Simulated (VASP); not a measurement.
Wanted: the native input for a VASP 6.6.1 run.

```yaml
Task: md scan
Functional: PBE
Potentials_or_basis: VASP PAW PBE potentials, release 64 (Ti)
Cutoff: 200 eV
k_mesh: 13 × 13 × 10
Occupations: methfessel-paxton, width 0.15 eV
Spin: no spin polarisation
Mode_name: transverse mode at X
Step_ang: 0.04
Start_ang: -0.16
Mode_mass_amu: 23.9335
Ladder: scan
Ladder_role: point
Ladder_axis: EDIFF
Ladder_value: 1e-05
Further_INCAR_settings: ALGO = Normal; EDIFF = 1e-05; ISYM = 0; IBRION = 0; POTIM = 1; NSW = 9
```

The structure of Ti lies in POSCAR:

```
Ti
1.0
    2.0300000000      2.0300000000      0.0000000000
   -2.0300000000      2.0300000000      0.0000000000
    0.0000000000      0.0000000000      4.0600000000
Ti
2
Direct
   -0.0197044335      0.0197044335      0.0000000000
    0.5197044335      0.4802955665      0.5000000000

    0.0200000000   0.0000000000   0.0000000000
   -0.0200000000   0.0000000000   0.0000000000
```

This isn't the form of Ti at room conditions, which is hcp.

The input as run:

INCAR

```
ALGO = Normal
EDIFF = 1E-5
ENCUT = 200
GGA = PE
IBRION = 0
ISMEAR = 1
ISYM = 0
KPAR = 2
LASPH = T
LCHARG = F
LREAL = F
LWAVE = F
NELMIN = 4
NSW = 9
POTIM = 1
PREC = Accurate
SIGMA = 0.15
SMASS = -2
```

KPOINTS

```
Automatic mesh
0
Gamma
  13 13 10
  0 0 0
```

Potentials or basis: VASP PAW PBE potentials, release 64 (Ti).

Run with:

```bash
$ cat potpaw_PBE.64/Ti/POTCAR > POTCAR
$ mpirun -np 2 vasp_std > vasp.out
```

Run time: 70 s on 2 MPI ranks on Intel(R) Xeon(R) Platinum 8259CL CPU @ 2.50GHz (Skylake/Cascade Lake) (shared host), peak memory 0.21 GiB a rank.
